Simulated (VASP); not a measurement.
# SBr (Aea2) in VASP: a series of runs

The runs below take SBr through single point, molecular dynamics, with PBE, revPBE.

All numbers are computed with VASP 6.6.1; they aren't measurements. Logs are shortened: lines on timing, memory, paths and dates and some standing lists are left out, and cuts for length are marked.

## Step 1: Starting point

Symmetry: Aea2, No. 41, orthorhombic system. The conventional cell has a = 13.490 Å, b = 6.788 Å, c = 5.245 Å, α = 90.00°, β = 90.00°, γ = 90.00°. Br (site symmetry 1) has 1 S at 2.24 Å as nearest neighbours. S (site symmetry 1) has 1 S at 1.95 Å and 1 Br at 2.24 Å as nearest neighbours.

## Step 2: Single point, PBE

Input file INCAR:

```
SYSTEM = SBr
PREC = Accurate
ENCUT = 520
EDIFF = 1E-6
ISMEAR = 0
SIGMA = 0.1
LREAL = .False.
LASPH = .True.
NELM = 60
ALGO = Normal
ISIF = 2
LWAVE = .False.
LCHARG = .True.
GGA = PE
LELF = .True.
LVHAR = .True.
NBANDS = 36
```

Input file KPOINTS:

```
Automatic mesh
0
Gamma
  2 7 7
  0 0 0
```

Input file POSCAR:

```
SBr
1.0
   13.4900000000      0.0000000000      0.0000000000
    0.0000000000      3.3940000000      2.6225000000
    0.0000000000     -3.3940000000      2.6225000000
Br S
4 4
Direct
    0.6618600000      0.4433300000      0.5566700000
    0.3381400000      0.5566700000      0.4433300000
    0.8381400000      0.9433300000      0.0566700000
    0.1618600000      0.0566700000      0.9433300000
    0.5468000000      0.6903000000      0.9087000000
    0.4532000000      0.9087000000      0.6903000000
    0.9532000000      0.1903000000      0.4087000000
    0.0468000000      0.4087000000      0.1903000000
```

Potentials or basis: VASP PAW PBE potentials, release 64 (Br, S).

The run is started by

```console
$ cat potpaw_PBE.64/Br/POTCAR potpaw_PBE.64/S/POTCAR > POTCAR
$ mpirun -np 1 vasp_std > vasp.out
```

OUTCAR:

```text
SYSTEM = SBr
   PREC = Accurate
   ENCUT = 520
   EDIFF = 1E-6
   ISMEAR = 0
   LREAL = .False.
   LASPH = .True.
   NELM = 60
   ISIF = 2
   GGA = PE

 ion  position               nearest neighbor table
   1  0.662  0.443  0.557-   5 2.24
   2  0.338  0.557  0.443-   6 2.24
   3  0.838  0.943  0.057-   7 2.24
   4  0.162  0.057  0.943-   8 2.24
   5  0.547  0.690  0.909-   6 1.95   1 2.24
   6  0.453  0.909  0.690-   5 1.95   2 2.24
   7  0.953  0.190  0.409-   8 1.95   3 2.24
   8  0.047  0.409  0.190-   7 1.95   4 2.24

  LATTYP: Found a base centered orthorhombic cell.
 ALAT       =     5.2450000000
 B/A-ratio  =     1.2941849380
 C/A-ratio  =     2.5719733079

  Lattice vectors:

 A1 = (   0.0000000000,   3.3940000000,   2.6225000000)
 A2 = (   0.0000000000,  -3.3940000000,   2.6225000000)
 A3 = (  13.4900000000,   0.0000000000,   0.0000000000)

Analysis of symmetry for initial positions (statically):
=====================================================================
 Subroutine PRICEL returns:
 Original cell was already a primitive cell.

 Routine SETGRP: Setting up the symmetry group for a
 base centered orthorhombic supercell.

 Subroutine GETGRP returns: Found  4 space group operations
 (whereof  2 operations were pure point group operations)
 out of a pool of  8 trial point group operations.

The static configuration has the point symmetry C_2 .
 The point group associated with its full space group is C_2v.

Analysis of symmetry for dynamics (positions and initial velocities):
=====================================================================
 Subroutine PRICEL returns:
 Original cell was already a primitive cell.

 Routine SETGRP: Setting up the symmetry group for a
 base centered orthorhombic supercell.

 Subroutine GETGRP returns: Found  4 space group operations
 (whereof  2 operations were pure point group operations)
 out of a pool of  8 trial point group operations.

The dynamic configuration has the point symmetry C_2 .
 The point group associated with its full space group is C_2v.

 Subroutine INISYM returns: Found  4 space group operations
 (whereof  2 operations are pure point group operations),
 and found     1 'primitive' translations

----------------------------------------------------------------------------------------

                                     Primitive cell

  volume of cell :     240.1426

  direct lattice vectors                    reciprocal lattice vectors
    13.490000000  0.000000000  0.000000000     0.074128984  0.000000000  0.000000000
     0.000000000  3.394000000  2.622500000     0.000000000  0.147318798  0.190657769
     0.000000000 -3.394000000  2.622500000     0.000000000 -0.147318798  0.190657769

  length of vectors
    13.490000000  4.289142368  4.289142368     0.074128984  0.240942344  0.240942344

  position of ions in fractional coordinates (direct lattice)
     0.661860000  0.443330000  0.556670000
     0.338140000  0.556670000  0.443330000
     0.838140000  0.943330000  0.056670000
     0.161860000  0.056670000  0.943330000
     0.546800000  0.690300000  0.908700000
     0.453200000  0.908700000  0.690300000
     0.953200000  0.190300000  0.408700000
     0.046800000  0.408700000  0.190300000

  ion indices of the primitive-cell ions
   primitive index   ion index
                 1           1
                 2           2
                 3           3
                 4           4
                 5           5
                 6           6
                 7           7
                 8           8

----------------------------------------------------------------------------------------

 KPOINTS: Automatic mesh

Automatic generation of k-mesh.
 Grid dimensions read from file:
 generate k-points for:    2    7    7

 Generating k-lattice:

  Cartesian coordinates                     Fractional coordinates (reciprocal lattice)
     0.037064492  0.000000000  0.000000000     0.500000000  0.000000000  0.000000000
     0.000000000  0.021045543  0.027236824     0.000000000  0.142857143  0.000000000
     0.000000000 -0.021045543  0.027236824     0.000000000  0.000000000  0.142857143

  Length of vectors
     0.037064492  0.034420335  0.034420335

  Shift w.r.t. Gamma in fractional coordinates (k-lattice)
     0.000000000  0.000000000  0.000000000

 Subroutine IBZKPT returns following result:
 ===========================================

 Found     32 irreducible k-points:

 Following reciprocal coordinates:
            Coordinates               Weight
  0.000000  0.000000  0.000000      1.000000
  0.500000  0.000000  0.000000      1.000000
  0.000000  0.142857 -0.000000      4.000000
  0.500000  0.142857 -0.000000      4.000000
  0.000000  0.285714  0.000000      4.000000
  0.500000  0.285714  0.000000      4.000000
[... 16 lines left out ...]
  0.000000  0.428571  0.285714      4.000000
  0.500000  0.428571  0.285714      4.000000
 [... further k-points ...]
   k-points           NKPTS =     32   k-points in BZ     NKDIM =     32   number of bands    NBANDS=     36
   number of dos      NEDOS =    301   number of ions     NIONS =      8
   total plane-waves  NPLWV = 102400
   dimension x,y,z NGX =   100 NGY =   32 NGZ =   32
   dimension x,y,z NGXF=   200 NGYF=   64 NGZF=   64
   ions per type =               4   4
   NGX,Y,Z   is equivalent  to a cutoff of  12.32, 12.40, 12.40 a.u.
   NGXF,Y,Z  is equivalent  to a cutoff of  24.65, 24.81, 24.81 a.u.
 SYSTEM =  SBr
   PREC   = accura    normal or accurate (medium, high low for compatibility)
   ISTART =      0    job   : 0-new  1-cont  2-samecut
   ICHARG =      2    charge: 1-file 2-atom 10-const
   ISPIN  =      1    spin polarized calculation?
   LNONCOLLINEAR =      F non collinear calculations
   LSORBIT =      F    spin-orbit coupling
   LASPH  =      T    aspherical Exc in radial PAW
   ENCUT  =  520.0 eV  38.22 Ry    6.18 a.u.  25.08  7.97  7.97*2*pi/ulx,y,z
   NELM   =     60;   NELMIN=  2; NELMDL= -5     # of ELM steps
   EDIFF  = 0.1E-05   stopping-criterion for ELM
   LREAL  =      F    real-space projection
   EDIFFG = 0.1E-04   stopping-criterion for IOM
   NSW    =      0    number of steps for IOM
   IBRION =     -1    ionic relax: 0-MD 1-quasi-New 2-CG
   NFREE  =      0    steps in history (QN), initial steepest desc. (CG)
   ISIF   =      2    stress and relaxation
   ISYM   =      2    0-nonsym 1-usesym 2-fastsym
   POTIM  = 0.5000    time-step for ionic-motion
   TEBEG  =    0.0;   TEEND  =   0.0 temperature during run
   PSTRESS=    0.0 pullay stress
   NELECT =      52.0000    total number of electrons
   NUPDOWN=      -1.0000    fix difference up-down
   EMIN   =  10.00;   EMAX   =-10.00  energy-range for DOS
   EFERMI =   0.00;   METHOD = LEGACY
   ISMEAR =     0;   SIGMA  =   0.10  broadening in eV -4-tet -1-fermi 0-gaus
   EFERMI_NEDOS =   21; number of points for ismear=-14 and -15
   IALGO  =     38    algorithm
   IMIX   =      4    mixing-type and parameters
     AMIX     =   0.40;   BMIX     =  1.00
     AMIX_MAG =   1.60;   BMIX_MAG =  1.00
  volume/ion in A,a.u.               =      30.02       202.57
  Fermi-wavevector in a.u.,A,eV,Ry     =   0.983074  1.857740 13.149138  0.966434
  Thomas-Fermi vector in A             =   2.114204
   LORBIT       =      0    0 simple, 1 ext, 2 COOP (PROOUT), +10 PAW based schemes
   GGA     = PE    functional components
   LHFCALC =     F    Hartree Fock is set to
   AEXX    =    0.0000 exact exchange contribution
   IVDW    =     0    specifies the selected vdW correction
   LEPSILON=     F    determine dielectric tensor
   LRPA    =     F    only Hartree local field effects (RPA)
 non-spin polarized calculation
 Gauss-broadening in eV      SIGMA  =   0.10
  energy-cutoff  :      520.00
  volume of cell :      240.14
 maximum number of plane-waves:      6520
   NGX = 51   NGY = 15   NGZ = 15

 number of electron      51.9999997 magnetization

 Free energy of the ion-electron system (eV)
  ---------------------------------------------------
  ext. energy  EPLUGINS =         0.00000000
  ---------------------------------------------------
  free energy    TOTEN  =       -23.21276900 eV

  energy without entropy =      -23.21276900  energy(sigma->0) =      -23.21276900

 E-fermi :   1.1390     XC(G=0):  -7.9888

 val. band max:        0.6562849595   @ k =   0.5000   0.4286  -0.0000
 cond. band min:       2.8245046738   @ k =   0.5000   0.0000   0.0000
 fundamental gap:      2.1682197144
 Fermi energy:         1.1390360109

 k-point     1 :       0.0000    0.0000    0.0000
  band No.  band energies     occupation
      1     -15.5760      2.00000
      2     -15.4931      2.00000
      3     -14.3434      2.00000
      4     -14.0736      2.00000
      5     -12.8513      2.00000
      6     -12.5985      2.00000
[... 28 lines left out ...]
     35       8.1319      0.00000
     36       8.3340      0.00000

 k-point     2 :       0.5000    0.0000    0.0000
  band No.  band energies     occupation
      1     -15.5371      2.00000
      2     -15.5371      2.00000
      3     -14.2148      2.00000
      4     -14.2148      2.00000
      5     -12.7165      2.00000
      6     -12.7165      2.00000
[... 28 lines left out ...]
     35       8.2070      0.00000
     36       8.2074      0.00000

 k-point     3 :       0.0000    0.1429   -0.0000
  band No.  band energies     occupation
      1     -15.5415      2.00000
      2     -15.4657      2.00000
      3     -14.3155      2.00000
      4     -14.0708      2.00000
      5     -12.8480      2.00000
      6     -12.6223      2.00000
[... 28 lines left out ...]
     35       8.1815      0.00000
     36       8.1859      0.00000
[... 742 lines left out ...]
 k-point    23 :       0.0000    0.4286    0.2857
  band No.  band energies     occupation
      1     -15.3065      2.00000
      2     -15.2746      2.00000
      3     -14.1461      2.00000
      4     -14.0509      2.00000
      5     -12.8112      2.00000
      6     -12.7365      2.00000
[... 28 lines left out ...]
     35       8.2737      0.00000
     36       8.6088      0.00000

 k-point    24 :       0.5000    0.4286    0.2857
  band No.  band energies     occupation
      1     -15.2910      2.00000
      2     -15.2909      2.00000
      3     -14.0997      2.00000
      4     -14.0987      2.00000
      5     -12.7742      2.00000
      6     -12.7713      2.00000
[... 28 lines left out ...]
     35       8.4108      0.00000
     36       8.7330      0.00000

 [... further k-points ...]

------------------------ aborting loop because EDIFF is reached ----------------------------------------

  FORCE on cell =-STRESS in cart. coord.  units (eV):
  Direction    XX          YY          ZZ          XY          YZ          ZX
  --------------------------------------------------------------------------------------
  -------------------------------------------------------------------------------------
  Total        4.4753355      1.8035306      3.4543032      0.0000000      0.0000000      0.0000000
  in kB       29.8584250     12.0327478     23.0463288      0.0000000      0.0000000      0.0000000
  external PRESSURE =      21.6458339 kB  Pullay stress =       0.0000000 kB

 VOLUME and BASIS-vectors are now :
 -----------------------------------------------------------------------------
  energy-cutoff  :      520.00
  volume of cell :      240.14
      direct lattice vectors                 reciprocal lattice vectors
    13.490000000  0.000000000  0.000000000     0.074128984  0.000000000  0.000000000
     0.000000000  3.394000000  2.622500000     0.000000000  0.147318798  0.190657769
     0.000000000 -3.394000000  2.622500000     0.000000000 -0.147318798  0.190657769

 POSITION                                       TOTAL-FORCE (eV/Angst)
 -----------------------------------------------------------------------------------
      8.92849     -0.38468      2.62250         0.419500      0.014720     -0.312447
      4.56151      0.38468      2.62250        -0.419500     -0.014720     -0.312447
     11.30651      3.00932      2.62250        -0.419500      0.014720     -0.312447
      2.18349     -3.00932      2.62250         0.419500     -0.014720     -0.312447
      7.37633     -0.74125      4.19338        -0.291338      0.027773      0.312447
      6.11367      0.74125      4.19338         0.291338     -0.027773      0.312447
     12.85867     -0.74125      1.57088         0.291338      0.027773      0.312447
      0.63133      0.74125      1.57088        -0.291338     -0.027773      0.312447
 -----------------------------------------------------------------------------------
    total drift:                               -0.000000     -0.000000      0.000501

  FREE ENERGIE OF THE ION-ELECTRON SYSTEM (eV)
  ---------------------------------------------------
  free  energy   TOTEN  =       -23.2127690043 eV

  energy  without entropy=      -23.2127690043  energy(sigma->0) =      -23.21276900
```

Wall time 2.6 min (1 thread of Intel Xeon Platinum 8488C (Sapphire Rapids), shared host); peak memory 0.43 GiB.

What came out:

| Property | Result |
| --- | --- |
| Free energy | -23.2128 eV |
| Pressure | 2.2 GPa |
| Largest force | 0.523 eV/Å |
| Band gap on the k mesh | 2.17 eV, indirect (least direct gap 2.27 eV) |

Forces on the atoms (eV/Å):
```
Br   0.419  0.015 -0.312
Br  -0.419 -0.015 -0.312
Br  -0.419  0.015 -0.312
Br   0.419 -0.015 -0.312
S   -0.291  0.028  0.312
S    0.291 -0.028  0.312
S    0.291  0.028  0.312
S   -0.291 -0.028  0.312
```

Stress tensor (GPa, compression positive):
```
2.99 0.00 0.00
0.00 1.20 0.00
0.00 0.00 2.30
```

Levels at points of the mesh, in eV from the valence-band top:
```tsv
k point	band 23	band 24	band 25	band 26	band 27	band 28	band 29	band 30
(0.00, 0.00, 0.00)	-0.83	-0.59	-0.34	-0.19	2.18	2.18	2.18	2.44
(0.50, 0.00, 0.00)	-0.81	-0.81	-0.19	-0.19	2.17	2.17	2.32	2.32
```

Caveat: an odd mesh through Γ misses points on the zone boundary, where band edges often lie.

(Part 1 of 3 ends here.)
